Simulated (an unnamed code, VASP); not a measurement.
# BN: VASP beside the unnamed code, part 2 of 2

One calculation is typed for both programs; each brings its own data sets and cutoff. How far apart do they land?  The cell comes out of the VASP series on this material, whose earlier steps may have relaxed, scaled or displaced it; both programs get it as it stands.

VASP 6.6.1 and the unnamed code.

So far. Step 2 (VASP: band structure, HSE06): The run ends at a pressure of 0.24 GPa.

## 3. The unnamed code: band structure, HSE06

Level of this step: the unnamed code beside VASP: Kohn-Sham DFT, plane waves, HSE06 (unnamed code).

The unnamed code runs on its default PAW (the set named soft_2) files.

The same cell, functional, mesh and smearing now go to the unnamed code, which takes its cutoff from its data sets.

File input.yaml:

```yaml
crystal:
  lattice:
    - [2.49824, 0.0, 0.0]
    - [-1.24912, 2.163539, 0.0]
    - [0.0, 0.0, 6.6357]
  atoms:
    - { symbol: B, position: [0.333333, 0.666667, 0.25] }
    - { symbol: B, position: [0.666667, 0.333333, 0.75] }
    - { symbol: "N", position: [0.333333, 0.666667, 0.75] }
    - { symbol: "N", position: [0.666667, 0.333333, 0.25] }
hamiltonian:
  xc: { exchange: pbe, correlation: pbe, exx: { coeff: 0.25, omega: 0.2 } }
  pseudopotentials: { kind: paw }
kpoints:
  mp_grid: { grid: [6, 6, 2] }
  band_path:
    path:
      - [0.0, 0.0, 0.0]
      - [0.42857, 0.0, 0.0]
      - [0.5, 0.0, 0.0]
      - [0.40476, 0.19048, 0.0]
      - [0.35714, 0.28571, 0.0]
      - [0.19048, 0.19048, 0.0]
      - [0.0, 0.0, 0.07143]
      - [0.0, 0.0, 0.5]
      - [0.42857, 0.0, 0.5]
      - [0.38095, 0.2381, 0.5]
      - [0.19048, 0.19048, 0.5]
      - [0.5, 0.0, 0.35714]
      - [0.33333, 0.33333, 0.0]
      - [0.33333, 0.33333, 0.5]
    npoints: 1
scf:
  occupations: { method: gaussian, width: 0.02 }
  n_extra_bands: 8
output:
  forces: true
  stress: true
  eigenvalues: true
```

The run is started by

```sh
dft run input.yaml --threads 4 --pin off --max-ram 9216MiB --backend cpu --events-out ev --progress --plain --runs-dir out
```

Numbers of over 12 decimals in the logs are rounded to 6 here.

What it wrote:

```text
Warning: the atoms were moved onto the symmetric positions of the space group found under crystal.symmetry.tolerance 1.0e-5 (fractional; no operation is sought that the atoms, as they stand in a round, miss by more than twice it, and no atom is moved by as much as it), and the run uses the moved positions. Before a round's move an operation carried an atom to 2.50e-6 Å from where it should land, the largest such dist [...]
Warning: output.stress: scf.convergence.dr2_threshold = 1e-7 eV (the SCF's general default) is looser than the 4e-10 eV advised for a printed stress (1e-10 eV for each atom of the cell: 4). What an SCF threshold leaves in a stress goes as its square root, and in the free energy as the threshold itself, and one threshold admits the most on a small cell: [figures from the program's tests cut] Set scf.convergence.dr2_threshold to 4e-10 eV or tighter. The threshold is an SCF's pass mark: one that does not reach it within its budget of iterations ends unconverged, or closes short of it on a stop that the run arms, and scf.convergence.dr2_threshold's page says what that costs each kind of run
Warning: output.stress: scf.exx.energy_threshold = 1e-6 eV is looser than the 4e-8 eV advised for a stress under a hybrid functional (1e-8 eV for each atom of the cell: 4). Every SCF of the exchange loop can meet its threshold on dr2 while the loop round them stops early: no threshold on dr2 bounds what that leaves in the stress. Set scf.exx.energy_threshold to 4e-8 eV or tighter. The threshold is the loop's pass mark: a loop that does not reach it within its budget of cycles ends unconverged, and scf.exx.energy_threshold's page has the law
scf.n_extra_bands = 8 over 8 filled bands (N_el = 16.0): the run solves 16 bands
Engine: dft, aarch64-unknown-linux-gnu
Pseudopotentials: kind: paw
Pseudopotential: B, paw, valence charge 3, recommended cutoff 420 eV (normal), B.paw
Pseudopotential: N, paw, valence charge 5, recommended cutoff 420 eV (normal), N.paw
Functional definition: unnamed
  parameter a_1 = 0.25
  parameter omega_1 = 0.2/angstrom
  exchange = pbe_x + (-a_1)*pbe_x_sr(omega_1) + a_1*exact_x_sr(omega_1)
  correlation = pbe_c
Crystal: 4 atoms, lattice volume = 35.866 Å³
Basis set: ecut = 420 eV, 689 PW (Γ), exchange–correlation on 36×36×90 points (8 copies of the dense FFT grid, shifted against one another)
Bands: 16, of which v1, the nominal top of the filled ones, is band 8 counted from 1 (7 counted from 0)
Symmetry: 24 space group operations
Space group: P63/mmc (ITA 194), of the structure as read, at distance tolerance 3.3e-5 Å
k-points: 14 of 72
Non-local potential: B, projectors of the file, l = 0: 2, l = 1: 2, l = 2: 1
Non-local potential: N, projectors of the file, l = 0: 2, l = 1: 2, l = 2: 1
PAW form: soft (Blöchl's): semilocal exchange-correlation on the pseudo side does not see the compensation charge
PAW frozen core: B, regenerated for the run's functional, and the local potential with it (the file was generated under x = pbe(κ = 0.804, μ = 0.219515), c = pbe(β = 0.066725))
PAW frozen core: N, regenerated for the run's functional, and the local potential with it (the file was generated under x = pbe(κ = 0.804, μ = 0.219515), c = pbe(β = 0.066725))
PAW one-centre angular grid: B, 110 points (default); XC on 64 Gauss nodes
PAW one-centre angular grid: N, 110 points (default); XC on 64 Gauss nodes
Initial density: superposition of atomic densities (neutral atoms: chi_scale 0, normalization atom), corrected by the library's trained network
Initial wavefunctions: pseudopotential atomic-orbital guess
Functional: x = pbe(κ = 0.804, μ = 0.219515), c = pbe(β = 0.066725), warm-up for x = pbe(κ = 0.804, μ = 0.219515) + 0.25 (exact − pbe) at short range (hse, ω = 0.2 Å⁻¹), c = pbe(β = 0.066725)
SCF iter   1: F=—  HF=-1084.797344 eV  |F-HF|=—  |Δ(HF+E_count)|=         —  Δρ=1.52e-3  dr2=2.40e-4  ethr=1.77e-3  ⟨swp⟩=2.2  Hψ=1534  notcnv=0
preconditioner: auto → none  [insulator: Δε(μ)=4.288 eV  Ē_g=18.740 eV  σ=0.020 eV  W_gap=1.00  n_scr=4 (ndim 8)  ℏωp=24.8 eV  f_vac=0.022  D(μ)=0.00/eV (n_scr^D=0)]
SCF iter   2: F=-1084.798708 eV  HF=-1084.798347 eV  |F-HF|=3.61e-4  |Δ(HF+E_count)|=   1.00e-3  Δρ=7.36e-4  dr2=3.95e-5  ethr=1.50e-6  ⟨swp⟩=3.5  Hψ=500  notcnv=0  defer=2
SCF 1 stopped early in 2 iterations: F = -1084.798708 eV  dr2 = 3.95e-5
  greatest PAW one-centre occupation: 0.798 electrons in one spin orbital (limit 2), on the N atom at site 3 (counted from 0), in its partial waves of l = 0
Initial density: handed on by an earlier stage of this run
Initial wavefunctions: those handed on with the density
Functional: x = pbe(κ = 0.804, μ = 0.219515) + 0.25 (exact − pbe) at short range (hse, ω = 0.2 Å⁻¹), c = pbe(β = 0.066725)
Exchange kernel: α = 0.2500, screened, ω = 0.2000 Å⁻¹, Wigner–Seitz truncation, v(0) = 1089.3636 eV·Å³, q-mesh 6×6×2, nearest image of the exchange supercell L = 13.27 Å, pair-density grid 15×15×32, without the augmentation charges, whose exchange is taken in its separable form by FFT convolution over the k-point mesh (sized by the pseudopotential files, 15×15×45 at the most), smooth part of the exact exchange by density-matrix convolution
Frozen-core exchange: fock
SCF iter   1: F=—  HF=-1085.044141 eV  |F-HF|=—  |Δ(HF+E_count)|=         —  Δρ=7.78e-3  dr2=1.42e-2  ethr=2.47e-6  ⟨swp⟩=6.6  Hψ=1093  notcnv=0
preconditioner: auto → none  [insulator: Δε(μ)=5.624 eV  Ē_g=21.158 eV  σ=0.020 eV  W_gap=1.00  n_scr=4 (ndim 8)  ℏωp=24.8 eV  f_vac=0.020  D(μ)=0.00/eV (n_scr^D=0)]
SCF iter   2: F=—  HF=-1085.039401 eV  |F-HF|=—  |Δ(HF+E_count)|=   4.74e-3  Δρ=3.64e-3  dr2=2.37e-3  ethr=2.47e-6  ⟨swp⟩=3.6  Hψ=621  notcnv=0
SCF iter   3: F=—  HF=-1085.044306 eV  |F-HF|=—  |Δ(HF+E_count)|=   4.91e-3  Δρ=1.72e-3  dr2=9.18e-4  ethr=2.47e-6  ⟨swp⟩=3.3  Hψ=523  notcnv=0  defer=1
iter 4 solved again at ethr=6.39e-8 eV; its pass at ethr=2.47e-6 eV (dr2=1.02e-5 eV) is discarded
SCF iter   4: F=—  HF=-1085.044027 eV  |F-HF|=—  |Δ(HF+E_count)|=   2.79e-4  Δρ=2.31e-4  dr2=2.60e-5  ethr=6.39e-8  ⟨swp⟩=2.1  Hψ=822  notcnv=0
SCF iter   5: F=—  HF=-1085.044112 eV  |F-HF|=—  |Δ(HF+E_count)|=   8.50e-5  Δρ=2.34e-4  dr2=1.66e-5  ethr=6.39e-8  ⟨swp⟩=3.1  Hψ=426  notcnv=0  defer=1
SCF iter   6: F=-1085.044108 eV  HF=-1085.044108 eV  |F-HF|=3.40e-9  |Δ(HF+E_count)|=   4.53e-6  Δρ=2.64e-5  dr2=1.43e-6  ethr=6.39e-8  ⟨swp⟩=2.7  Hψ=365  notcnv=0
SCF 2 stopped early in 6 iterations: F = -1085.044108 eV  dr2 = 1.43e-6
  greatest PAW one-centre occupation: 0.800 electrons in one spin orbital (limit 2), on the N atom at site 3 (counted from 0), in its partial waves of l = 0
hybrid outer 1: dexx = +6.231e-3 eV, tail = 1.28e-5 eV
Exchange kernel: α = 0.2500, screened, ω = 0.2000 Å⁻¹, Wigner–Seitz truncation, v(0) = 1089.3636 eV·Å³, q-mesh 6×6×2, nearest image of the exchange supercell L = 13.27 Å, pair-density grid 15×15×32, without the augmentation charges, whose exchange is taken in its separable form by FFT convolution over the k-point mesh (sized by the pseudopotential files, 15×15×45 at the most), smooth part of the exact exchange by density-matrix convolution
Frozen-core exchange: fock
SCF iter   1: F=—  HF=-1085.044194 eV  |F-HF|=—  |Δ(HF+E_count)|=         —  Δρ=4.28e-5  dr2=3.96e-7  ethr=4.00e-7  ⟨swp⟩=4.2  Hψ=580  notcnv=0
preconditioner: auto → none  [insulator: Δε(μ)=5.628 eV  Ē_g=21.160 eV  σ=0.020 eV  W_gap=1.00  n_scr=4 (ndim 8)  ℏωp=24.8 eV  f_vac=0.021  D(μ)=0.00/eV (n_scr^D=0)]
SCF iter   2: F=—  HF=-1085.044194 eV  |F-HF|=—  |Δ(HF+E_count)|=   6.19e-8  Δρ=1.14e-5  dr2=1.05e-7  ethr=1.99e-9  ⟨swp⟩=3.0  Hψ=420  notcnv=0
SCF iter   3: F=-1085.044194 eV  HF=-1085.044194 eV  |F-HF|=9.51e-10  |Δ(HF+E_count)|=   1.12e-7  Δρ=4.68e-6  dr2=2.95e-9  ethr=6.67e-11  ⟨swp⟩=3.8  Hψ=544  notcnv=0  defer=1
SCF 3 converged in 3 iterations: F = -1085.044194 eV  dr2 = 2.95e-9
  Residual-converged pass: ⟨swp⟩=2.5  Hψ=347  notcnv=0  max |occ|·‖R‖ = 2.4e-6 eV (tolerance 2.4e-6 eV)  dr2=2.93e-9  dr2_onsite=4.49e-10  max |Δocc| = 0.0e0
hybrid outer 2: dexx = +1.660e-7 eV, tail = 1.02e-8 eV, Δε = 2.02e-3 eV (about 6.90e-5 eV left of the loop's levels)
NSCF: frozen V_eff on 14 k-points
hybrid SCF converged: 2 outer / 9 inner (+2 warm-up), last move |dexx| = 1.66e-7 eV, tail = 1.02e-8 eV
Stability not checked: this state was not tested for a lower state beside it, because the functional holds exact exchange (a hybrid, or Hartree-Fock), whose exchange loop this test does not read (fock_operator; see scf.lower_state_search)
Free energy (F): -1085.044194 eV
Frozen-core exchange: fock
Harris-Foulkes:  -1085.044194 eV  (|F-HF|=9.51e-10)
Internal energy: -1085.044194 eV  (E = F + TS)
E sigma→0 (E₀):  -1085.044194 eV
Fermi energy:    6.780941 eV
--- Per-component energies (eV) ---
  E_band       = -62.667078
  E_kinetic    = 367.684957
  E_local      = -692.063947  (includes V_loc(G=0)·N_el)
  E_nonlocal   = 113.816765
  E_hartree    = 224.067201
  E_xc         = -149.166485
  E_vxc        = -183.336278  (∫ρ·V_xc dr)
  E_exx        = -39.083319  (= α·E_x^exact, valence–valence)
  E_paw        = -410.298915  (= ΣΔE_a)
  E_vpaw       = -38.736240  (= ΣTr[D̂ρ^β])
  E_aug_tail   = 0.000197  (compensation charges beyond the density's cutoff)
  E_ewald      = -499.931203
  E_core_change = -0.069446  (= ΣΔE_core)
  E_smearing   = -0.000000  (= −TS)
  E_closure    = -0.000000  (closes the sum)
  Σ components = -1085.044194   (vs F -1085.044194, Δ=0.00e0)
--- Forces (eV/Å), atoms counted from 1 ---
  atom   1  B      0.00000000    -0.00000000    -0.00000000
  atom   2  B      0.00000000     0.00000000     0.00000000
  atom   3  N      0.00000000    -0.00000000    -0.00000000
  atom   4  N      0.00000000     0.00000000     0.00000000
  max |Σ_I F_I| component: 9.25e-18 eV/Å
--- Stress (GPa, compression-positive) ---
       -1.197761      -0.000000       0.000000
        0.000000      -1.197761      -0.000000
        0.000000      -0.000000       2.497879
  P = ⅓ Tr σ = 0.0341 GPa (0.341 kbar)
--- Band table (eV; the first three rows and the last of 14) ---
  k-point 0: bands = [... 4 lower, 2.3935, 2.3935, 2.4346, 2.4346, 10.4311, 16.0656, 17.3711, 17.3711, ... 4 higher]
  k-point 1: bands = [... 4 lower, 2.4137, 2.4137, 2.4137, 2.4137, 12.9955, 12.9955, 17.4400, 17.4400, ... 4 higher]
  k-point 2: bands = [... 4 lower, 0.2455, 0.2925, 1.4261, 1.4796, 11.3591, 15.6051, 16.7298, 17.2109, ... 4 higher]
  k-point 13: bands = [... 4 lower, -3.9995, -3.9995, 3.9672, 3.9672, 10.0635, 10.0635, 17.3219, 17.3219, ... 4 higher]
```

Elapsed: 11 s, on 4 threads of Arm Neoverse V2, shared host; peak memory 0.55 GiB.

## 4. Side by side

Known differences besides the PAW data sets themselves: exact exchange at q = 0 is treated differently, which shows on coarse meshes; VASP keeps PBE cores, the unnamed code makes them for the functional; the cutoff is 420 eV in the unnamed code and 520 eV in VASP; VASP takes a coarser grid for exact exchange (PRECFOCK = Fast). Total energies have different zeros and are not compared.

The two programs side by side:

| quantity | unnamed code | VASP | difference |
| --- | --- | --- | --- |
| pressure (GPa) | 0.03 | 0.24 | -0.21 |
| gap over the path points (eV) | 5.594 | 5.585 | +0.009 |

Levels at points of the path, from each program's valence-band top (eV; 4 filled, then empty):

| k (reciprocal lattice) | unnamed code | VASP |
| --- | --- | --- |
| 0.000 0.000 0.000 | -1.61 -1.61 -1.57 -1.57 6.43 12.06 13.37 | -1.60 -1.60 -1.56 -1.56 6.43 12.07 13.35 |
| 0.429 0.000 0.000 | -4.56 -4.49 -2.17 -0.79 6.23 7.65 10.78 | -4.55 -4.48 -2.17 -0.79 6.22 7.64 10.78 |
| 0.500 0.000 0.000 | -4.67 -4.60 -1.58 -0.52 5.59 7.11 11.12 | -4.66 -4.59 -1.58 -0.52 5.58 7.10 11.12 |
| 0.405 0.190 0.000 | -6.50 -6.41 -0.96 -0.15 5.95 6.87 13.25 | -6.49 -6.41 -0.96 -0.15 5.94 6.86 13.25 |
| 0.357 0.286 0.000 | -7.75 -7.70 -0.36 0.00 6.18 6.49 12.21 | -7.74 -7.70 -0.36 0.00 6.18 6.48 12.21 |
| 0.190 0.190 0.000 | -5.05 -4.99 -3.77 -1.89 9.18 9.41 9.78 | -5.05 -4.99 -3.77 -1.89 9.17 9.41 9.78 |
| 0.000 0.000 0.071 | -1.61 -1.61 -1.57 -1.57 6.50 11.96 13.37 | -1.60 -1.60 -1.56 -1.56 6.50 11.96 13.35 |
| 0.000 0.000 0.500 | -1.59 -1.59 -1.59 -1.59 8.99 8.99 13.44 | -1.58 -1.58 -1.58 -1.58 9.00 9.00 13.42 |
| 0.429 0.000 0.500 | -4.52 -4.52 -1.49 -1.49 6.70 6.70 11.57 | -4.51 -4.51 -1.49 -1.49 6.69 6.69 11.57 |
| 0.381 0.238 0.500 | -7.14 -7.14 -0.29 -0.29 6.16 6.16 13.74 | -7.14 -7.14 -0.29 -0.29 6.15 6.15 13.74 |

Among the levels compared (up to four filled and three empty ones at each point), filled levels agree within 10 meV and empty ones within 20 meV. The unnamed code's pressure holds a Pulay correction of 0.47 GPa; VASP's holds none.

## 5. Results

```json
{
 "difference in gap over the path points (band structure, HSE06)": "0.0093 eV"
}
```

**Reading.** The difference in gap over the path points is 0.0093 eV (band structure, HSE06), within the 0.08 eV picked in this series as the mark of a large difference. Differences of this kind measure data sets and numerical settings, not the functional's error against experiment.

[Lines on the potential files, build, host, timing and source positions are cut from VASP's logs without a mark.]

[Logs are printed without paths, hosts, clocks, repeated set-up lines and the standing remarks that a program may print on its own settings, such as how far it seeks lower states.]

[Hosts, paths, dates, database ids (printed as entryN), source tags and the programs' standing remarks are cut or masked in the printed files.]
